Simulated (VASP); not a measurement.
# HfSc (P-6m2) in VASP: a series of runs, part 2 of 3

VASP 6.6.1. Earlier steps stand in the parts before.

**4. Single point, r2SCAN+D4**

This run uses another cell than the first one, of 23.07 Å³/atom.

The input, POSCAR:

```
HfSc
1.0
    3.2341868330      0.0000000000      0.0000000000
   -1.6170934165      2.8008879579      0.0000000000
    0.0000000000      0.0000000000      5.0941850355
Hf Sc
1 1
Direct
    0.6666666667      0.3333333333      0.5000000000
    0.3333333333      0.6666666667      0.0000000000
```

The input, INCAR.step1:

```
SYSTEM = HfSc
PREC     = Accurate       ! precision mode
ENCUT    = 520            ! plane-wave cutoff, eV
ISMEAR   = -1             ! smearing method
SIGMA    = 0.05           ! smearing width, eV
LREAL    = .False.        ! projectors in reciprocal space
LASPH    = .True.         ! aspherical terms in the spheres
NELM     = 60             ! most SCF steps
NBANDS   = 18             ! bands
GGA      = PE             ! functional
ALGO     = Normal         ! electronic algorithm
EDIFF    = 1E-4           ! SCF threshold, eV
LWAVE    = .True.         ! write WAVECAR
LCHARG   = .False.        ! write CHGCAR
```

The input, INCAR.step2:

```
SYSTEM = HfSc
PREC     = Accurate       ! precision mode
ENCUT    = 520            ! plane-wave cutoff, eV
EDIFF    = 1E-7           ! SCF threshold, eV
ISMEAR   = -1             ! smearing method
SIGMA    = 0.05           ! smearing width, eV
LREAL    = .False.        ! projectors in reciprocal space
LASPH    = .True.         ! aspherical terms in the spheres
NELM     = 60             ! most SCF steps
ALGO     = Normal         ! electronic algorithm
ISIF     = 2              ! what is computed and relaxed
LWAVE    = .False.        ! write WAVECAR
LCHARG   = .False.        ! write CHGCAR
METAGGA  = R2SCAN         ! meta-GGA
LMIXTAU  = .True.       
IVDW     = 13             ! dispersion correction
VDW_S6   = 1.0          
VDW_S8   = 0.6018749    
VDW_A1   = 0.51559235   
VDW_A2   = 5.77342911   
NBANDS   = 18             ! bands
ISTART   = 1
```

The input, KPOINTS:

```
regular mesh
0
Gamma
  11 11 6
  0 0 0
```

Potentials or basis: VASP PAW PBE potentials, release 64 (Hf_pv, Sc_sv).

Command:

```bash
$ cat potpaw_PBE.64/Hf_pv/POTCAR potpaw_PBE.64/Sc_sv/POTCAR > POTCAR
$ cp INCAR.step1 INCAR
$ mpirun -np 1 vasp_std > vasp.out
$ cp INCAR.step2 INCAR
$ mpirun -np 1 vasp_std > vasp.out
```

OUTCAR:

```text
SYSTEM = HfSc
   PREC = Accurate
   ENCUT = 520
   EDIFF = 1E-7
   ISMEAR = -1
   LREAL = .False.
   LASPH = .True.
   NELM = 60
   ISIF = 2
   METAGGA = R2SCAN
   IVDW = 13
   ISTART = 1

 ion  position               nearest neighbor table
   1  0.667  0.333  0.500-   2 3.16   2 3.16   2 3.16   2 3.16   2 3.16   2 3.16
   2  0.333  0.667  0.000-   1 3.16   1 3.16   1 3.16   1 3.16   1 3.16   1 3.16

  LATTYP: Found a hexagonal cell.
 ALAT       =     3.2341868330
 C/A-ratio  =     1.5751053661

  Lattice vectors:

 A1 = (   3.2341868330,   0.0000000000,   0.0000000000)
 A2 = (  -1.6170934165,   2.8008879579,   0.0000000000)
 A3 = (   0.0000000000,   0.0000000000,   5.0941850355)

Analysis of symmetry for initial positions (statically):
=====================================================================
 Subroutine PRICEL returns:
 Original cell was already a primitive cell.

 Routine SETGRP: Setting up the symmetry group for a
 hexagonal supercell.

 Subroutine GETGRP returns: Found 12 space group operations
 (whereof 12 operations were pure point group operations)
 out of a pool of 24 trial point group operations.

The static configuration has the point symmetry D_3h.

Analysis of symmetry for dynamics (positions and initial velocities):
=====================================================================
 Subroutine PRICEL returns:
 Original cell was already a primitive cell.

 Routine SETGRP: Setting up the symmetry group for a
 hexagonal supercell.

 Subroutine GETGRP returns: Found 12 space group operations
 (whereof 12 operations were pure point group operations)
 out of a pool of 24 trial point group operations.

The dynamic configuration has the point symmetry D_3h.

 Subroutine INISYM returns: Found 12 space group operations
 (whereof 12 operations are pure point group operations),
 and found     1 'primitive' translations

----------------------------------------------------------------------------------------

                                     Primitive cell

  volume of cell :      46.1462

  direct lattice vectors                    reciprocal lattice vectors
     3.234186833  0.000000000  0.000000000     0.309196732  0.178514817  0.000000000
    -1.617093416  2.800887958  0.000000000     0.000000000  0.357029633  0.000000000
     0.000000000  0.000000000  5.094185035     0.000000000  0.000000000  0.196302253

  length of vectors
     3.234186833  3.234186833  5.094185035     0.357029633  0.357029633  0.196302253

  position of ions in fractional coordinates (direct lattice)
     0.666666667  0.333333333  0.500000000
     0.333333333  0.666666667  0.000000000

  ion indices of the primitive-cell ions
   primitive index   ion index
                 1           1
                 2           2

----------------------------------------------------------------------------------------

 KPOINTS: regular mesh

Automatic generation of k-mesh.
 Grid dimensions read from file:
 generate k-points for:   11   11    6

 Generating k-lattice:

  Cartesian coordinates                     Fractional coordinates (reciprocal lattice)
     0.028108794  0.016228620  0.000000000     0.090909091 -0.000000000  0.000000000
     0.000000000  0.032457239  0.000000000     0.000000000  0.090909091  0.000000000
     0.000000000  0.000000000  0.032717042     0.000000000  0.000000000  0.166666667

  Length of vectors
     0.032457239  0.032457239  0.032717042

  Shift w.r.t. Gamma in fractional coordinates (k-lattice)
     0.000000000  0.000000000  0.000000000

 Subroutine IBZKPT returns following result:
 ===========================================

 Found     64 irreducible k-points:

 Following reciprocal coordinates:
            Coordinates               Weight
  0.000000  0.000000  0.000000      1.000000
  0.090909  0.000000  0.000000      6.000000
  0.181818 -0.000000  0.000000      6.000000
  0.272727  0.000000  0.000000      6.000000
  0.363636  0.000000  0.000000      6.000000
  0.454545 -0.000000  0.000000      6.000000
[... 16 lines left out ...]
  0.090909  0.090909  0.166667     12.000000
  0.181818  0.090909  0.166667     24.000000
 [... further k-points ...]
   k-points           NKPTS =     64   k-points in BZ     NKDIM =     64   number of bands    NBANDS=     18
   number of dos      NEDOS =    301   number of ions     NIONS =      2
   total plane-waves  NPLWV =  23040
   dimension x,y,z NGX =    24 NGY =   24 NGZ =   40
   dimension x,y,z NGXF=    48 NGYF=   48 NGZF=   80
   ions per type =               1   1
   NGX,Y,Z   is equivalent  to a cutoff of  12.34, 12.34, 13.05 a.u.
   NGXF,Y,Z  is equivalent  to a cutoff of  24.67, 24.67, 26.11 a.u.
 SYSTEM =  HfSc
   PREC   = accura    normal or accurate (medium, high low for compatibility)
   ISTART =      1    job   : 0-new  1-cont  2-samecut
   ICHARG =      0    charge: 1-file 2-atom 10-const
   ISPIN  =      1    spin polarized calculation?
   LNONCOLLINEAR =      F non collinear calculations
   LSORBIT =      F    spin-orbit coupling
   LASPH  =      T    aspherical Exc in radial PAW
   ENCUT  =  520.0 eV  38.22 Ry    6.18 a.u.   6.01  6.01  9.47*2*pi/ulx,y,z
   NELM   =     60;   NELMIN=  2; NELMDL=  0     # of ELM steps
   EDIFF  = 0.1E-06   stopping-criterion for ELM
   LREAL  =      F    real-space projection
   EDIFFG = 0.1E-05   stopping-criterion for IOM
   NSW    =      0    number of steps for IOM
   IBRION =     -1    ionic relax: 0-MD 1-quasi-New 2-CG
   NFREE  =      0    steps in history (QN), initial steepest desc. (CG)
   ISIF   =      2    stress and relaxation
   ISYM   =      2    0-nonsym 1-usesym 2-fastsym
   POTIM  = 0.5000    time-step for ionic-motion
   TEBEG  =    0.0;   TEEND  =   0.0 temperature during run
   PSTRESS=    0.0 pullay stress
   NELECT =      21.0000    total number of electrons
   NUPDOWN=      -1.0000    fix difference up-down
   EMIN   =  10.00;   EMAX   =-10.00  energy-range for DOS
   EFERMI =   0.00;   METHOD = LEGACY
   ISMEAR =    -1;   SIGMA  =   0.05  broadening in eV -4-tet -1-fermi 0-gaus
   EFERMI_NEDOS =   21; number of points for ismear=-14 and -15
   IALGO  =     38    algorithm
   IMIX   =      4    mixing-type and parameters
     AMIX     =   0.40;   BMIX     =  1.00
     AMIX_MAG =   1.60;   BMIX_MAG =  1.00
  volume/ion in A,a.u.               =      23.07       155.70
  Fermi-wavevector in a.u.,A,eV,Ry     =   1.259223  2.379587 21.573986  1.585643
  Thomas-Fermi vector in A             =   2.392794
   LORBIT       =      0    0 simple, 1 ext, 2 COOP (PROOUT), +10 PAW based schemes
   METAGGA = R2SCAN    functional components
   LHFCALC =     F    Hartree Fock is set to
   AEXX    =    0.0000 exact exchange contribution
   IVDW    =    13    specifies the selected vdW correction
   LEPSILON=     F    determine dielectric tensor
   LRPA    =     F    only Hartree local field effects (RPA)
 non-spin polarized calculation
  energy-cutoff  :      520.00
  volume of cell :       46.15
 maximum number of plane-waves:      1262
   NGX = 13   NGY = 13   NGZ = 19

 number of electron      21.0000003 magnetization

 Free energy of the ion-electron system (eV)
  ---------------------------------------------------
  ext. energy  EPLUGINS =         0.00000000
  ---------------------------------------------------
  free energy    TOTEN  =       -56.47126462 eV

  energy without entropy =      -56.45257451  energy(sigma->0) =      -56.46191956

 E-fermi :   4.2117     XC(G=0): -11.4560

 val. band max:        4.2022567779   @ k =   0.3636   0.0000   0.3333
 cond. band min:       4.2144525250   @ k =   0.2727   0.0000   0.0000
 fundamental gap:      0.0121957471
 Fermi energy:         4.2116881346

 k-point     1 :       0.0000    0.0000    0.0000
  band No.  band energies     occupation
      1     -47.0110      2.00000
      2     -27.5153      2.00000
      3     -27.0953      2.00000
      4     -27.0953      2.00000
      5     -24.6552      2.00000
      6     -24.5010      2.00000
[... 10 lines left out ...]
     17       7.1315      0.00000
     18       9.2850      0.00000
[... 463 lines left out ...]
 k-point    24 :       0.1818    0.0909    0.1667
  band No.  band energies     occupation
      1     -46.9890      2.00000
      2     -27.4626      2.00000
      3     -27.3337      2.00000
      4     -27.1621      2.00000
      5     -24.6657      2.00000
      6     -24.6493      2.00000
[... 10 lines left out ...]
     17       8.0353      0.00000
     18       9.4817      0.00000

 [... further k-points ...]

------------------------ aborting loop because EDIFF is reached ----------------------------------------

  DFT-D4 for vdW energy calculation

  Edisp (eV):   -0.15329

  FORCE on cell =-STRESS in cart. coord.  units (eV):
  Direction    XX          YY          ZZ          XY          YZ          ZX
  --------------------------------------------------------------------------------------
  -------------------------------------------------------------------------------------
  Total      -0.01888    -0.01888    -0.00252    -0.00000     0.00000     0.00000
  in kB      -0.65539    -0.65539    -0.08748    -0.00000     0.00000     0.00000
  external pressure =       -0.47 kB  Pullay stress =        0.00 kB

 VOLUME and BASIS-vectors are now :
 -----------------------------------------------------------------------------
  energy-cutoff  :      520.00
  volume of cell :       46.15
      direct lattice vectors                 reciprocal lattice vectors
     3.234186833  0.000000000  0.000000000     0.309196732  0.178514817  0.000000000
    -1.617093416  2.800887958  0.000000000     0.000000000  0.357029633  0.000000000
     0.000000000  0.000000000  5.094185035     0.000000000  0.000000000  0.196302253

 POSITION                                       TOTAL-FORCE (eV/Angst)
 -----------------------------------------------------------------------------------
      1.61709      0.93363      2.54709        -0.000000      0.000000      0.000000
     -0.00000      1.86726      0.00000         0.000000      0.000000      0.000000
 -----------------------------------------------------------------------------------
    total drift:                               -0.000001      0.000000     -0.000000

  FREE ENERGIE OF THE ION-ELECTRON SYSTEM (eV)
  ---------------------------------------------------
  free  energy   TOTEN  =       -56.6245594919 eV

  energy  without entropy=      -56.6058693819  energy(sigma->0) =      -56.61521444
```

Wall time 3.1 min (1 thread of Oxide Virtual Turin-like, shared host); peak memory 0.18 GiB.

What came out:

* Free energy: -56.6246 eV
* Pressure: 0.0 GPa
* Band gap on the k mesh: zero (an odd number of electrons rules out a gap without spin polarisation)
* Dispersion energy per atom: -0.077 eV

Caveat: the PAW data sets were made with another functional, which shifts forces and pressure a little; spin-orbit coupling is left out, which moves the levels of the heavy elements.

**5. Relaxation of cell and atoms, BLYP+D3(BJ)**

This run uses another cell than the first one, of 23.20 Å³/atom.

The input, INCAR:

```
SYSTEM = HfSc
AGGAC    = 1.0          
AGGAX    = 1.0          
ALDAC    = 0.0          
ALDAX    = 1.0          
ALGO     = Normal         ! electronic algorithm
EDIFF    = 1E-7           ! SCF threshold, eV
EDIFFG   = -0.005         ! ionic threshold
ENCUT    = 600            ! plane-wave cutoff, eV
GGA      = B5             ! functional
IBRION   = 2              ! ionic algorithm
ISIF     = 3              ! what is computed and relaxed
ISMEAR   = -1             ! smearing method
IVDW     = 12             ! dispersion correction
LASPH    = .TRUE.         ! aspherical terms in the spheres
LCHARG   = .FALSE.        ! write CHGCAR
LREAL    = .FALSE.        ! projectors in reciprocal space
LWAVE    = .FALSE.        ! write WAVECAR
NELM     = 60             ! most SCF steps
NSW      = 80             ! ionic steps
PREC     = Accurate       ! precision mode
SIGMA    = 0.05           ! smearing width, eV
VDW_A1   = 0.4298       
VDW_A2   = 4.2359       
VDW_S6   = 1.0          
VDW_S8   = 2.6996
```

The input, KPOINTS:

```
k-points
0
G
  11 11 6
  0 0 0
```

The input, POSCAR:

```
HfSc
1.0
    3.2401200000      0.0000000000      0.0000000000
   -1.6200600000      2.8060262313      0.0000000000
    0.0000000000      0.0000000000      5.1041290000
Hf Sc
1 1
Direct
    0.6666666667      0.3333333333      0.5000000000
    0.3333333333      0.6666666667      0.0000000000
```

Command:

```bash
$ cat potpaw_PBE.64/Hf_pv/POTCAR potpaw_PBE.64/Sc_sv/POTCAR > POTCAR
$ mpirun -np 1 vasp_std > vasp.out
```

Wall time 6.4 min (1 thread of Oxide Virtual Turin-like, shared host); peak memory 0.2 GiB.

The run converged. Its results:

| Quantity | Value |
| --- | --- |
| Free energy | -16.0998 eV |
| Relaxed volume | 21.54 Å³/atom |
| Relaxed cell | a = 3.166 Å, b = 3.166 Å, c = 4.965 Å, α = 90.00°, β = 90.00°, γ = 120.00° |
| Space group after relaxing (to 0.1 Å) | P-6m2 (No. 187) |
| Energy gained by relaxing | 31.1 meV/atom |
| Ionic steps | 7 |
| Pressure after relaxing | 0.0 GPa |
| Band gap on the k mesh | zero (an odd number of electrons rules out a gap without spin polarisation) |
| Dispersion energy per atom | -1.120 eV |

The path:
```tsv
step	energy change (eV)	largest force (eV/Å)	pressure (GPa)	volume (Å³)
1	0.0000	0.0000	-5.68	46.41
2	-0.0350	0.0000	4.47	41.10
3	-0.0620	0.0000	-0.02	43.11
4	-0.0620	0.0000	0.11	43.04
5	-0.0621	0.0000	-0.06	43.12
6	-0.0621	0.0000	-0.07	43.13
7	-0.0621	0.0000	0.00	43.09
```

Final structure:
```cif
data_structure
_symmetry_space_group_name_H-M 'P 1'
_symmetry_Int_Tables_number 1
_cell_length_a 3.1656
_cell_length_b 3.1656
_cell_length_c 4.9652
_cell_angle_alpha 90.000
_cell_angle_beta 90.000
_cell_angle_gamma 120.000
_cell_volume 43.09
loop_
_atom_site_label
_atom_site_type_symbol
_atom_site_fract_x
_atom_site_fract_y
_atom_site_fract_z
_atom_site_occupancy
Hf1 Hf 0.66667 0.33333 0.50000 1
Sc1 Sc 0.33333 0.66667 0.00000 1
```

Levels at points of the mesh, in eV from the Fermi level:
```
           k point  band 7  band 8  band 9  band 10  band 11  band 12  band 13  band 14
(0.00, 0.00, 0.00)  -27.43   -6.26   -2.61     1.21     1.52     1.52     1.87     2.21
(0.00, 0.00, 0.50)  -27.44   -5.06   -3.47     0.42     1.01     1.31     1.31     1.54
```

Caveat: the dispersion term is far too large for a dense solid, which distorts pressure and volume; the PAW data sets were made with another functional, which shifts forces and pressure a little; spin-orbit coupling is left out, which moves the levels of the heavy elements.

**6. Relaxation of cell and atoms, LDA**

This run uses another cell than the first one, of 23.20 Å³/atom.

The input, INCAR:

```
SYSTEM = HfSc
ALGO = Normal ; EDIFF = 1E-6
EDIFFG = -0.005 ; ENCUT = 600
IBRION = 2 ; ISIF = 3
ISMEAR = -1 ; LASPH = .True.
LCHARG = .False. ; LREAL = .False.
LWAVE = .False. ; NELM = 100
NSW = 80 ; PREC = Accurate
SIGMA = 0.05
```

The input, KPOINTS:

```
k-points
0
Gamma
  11 11 6
  0 0 0
```

POSCAR is that of step 5.

Potentials or basis: VASP PAW LDA potentials, release 64 (Hf_pv, Sc_sv).

Command:

```bash
$ cat potpaw_LDA.64/Hf_pv/POTCAR potpaw_LDA.64/Sc_sv/POTCAR > POTCAR
$ mpirun -np 1 vasp_std > vasp.out
```

Wall time 3.2 min (1 thread of Oxide Virtual Turin-like, shared host); peak memory 0.17 GiB.

Results (log left out):

- Free energy: -17.4033 eV
- Relaxed volume: 21.40 Å³/atom
- Relaxed cell: a = 3.158 Å, b = 3.158 Å, c = 4.956 Å, α = 90.00°, β = 90.00°, γ = 120.00°
- Space group after relaxing (to 0.1 Å): P-6m2 (No. 187)
- Energy gained by relaxing: 38.0 meV/atom
- Ionic steps: 7
- Pressure after relaxing: 0.0 GPa
- Band gap on the k mesh: zero (an odd number of electrons rules out a gap without spin polarisation)

Step by step:
```csv
step,energy change (eV),largest force (eV/Å),pressure (GPa),volume (Å³)
1,0.0000,0.0000,-6.36,46.41
2,-0.0382,0.0000,5.45,40.49
3,-0.0759,0.0000,-0.03,42.81
4,-0.0759,0.0000,0.11,42.74
5,-0.0760,0.0000,-0.07,42.83
6,-0.0760,0.0000,-0.06,42.83
7,-0.0760,0.0000,0.00,42.80
```

Final structure:
```yaml
crystal:
  lattice:
    - [3.15760, 0.00000, 0.00000]
    - [-1.57880, 2.73456, 0.00000]
    - [0.00000, 0.00000, 4.95646]
  atoms:
    - { symbol: Hf, position: [0.66667, 0.33333, 0.50000] }
    - { symbol: Sc, position: [0.33333, 0.66667, 0.00000] }
```

Levels at points of the mesh, in eV from the Fermi level:
| k point | band 9 | band 10 | band 11 | band 12 | band 13 | band 14 |
| --- | --- | --- | --- | --- | --- | --- |
| (0.00, 0.00, 0.00) | -2.66 | 1.16 | 1.55 | 1.55 | 1.91 | 2.26 |
| (0.00, 0.00, 0.50) | -3.57 | 0.44 | 1.02 | 1.33 | 1.33 | 1.59 |

Caveat: spin-orbit coupling is left out, which moves the levels of the heavy elements.

[end of part 2 of 3]

The gap in the log of VASP goes by the Fermi energy; the results here count the filled bands.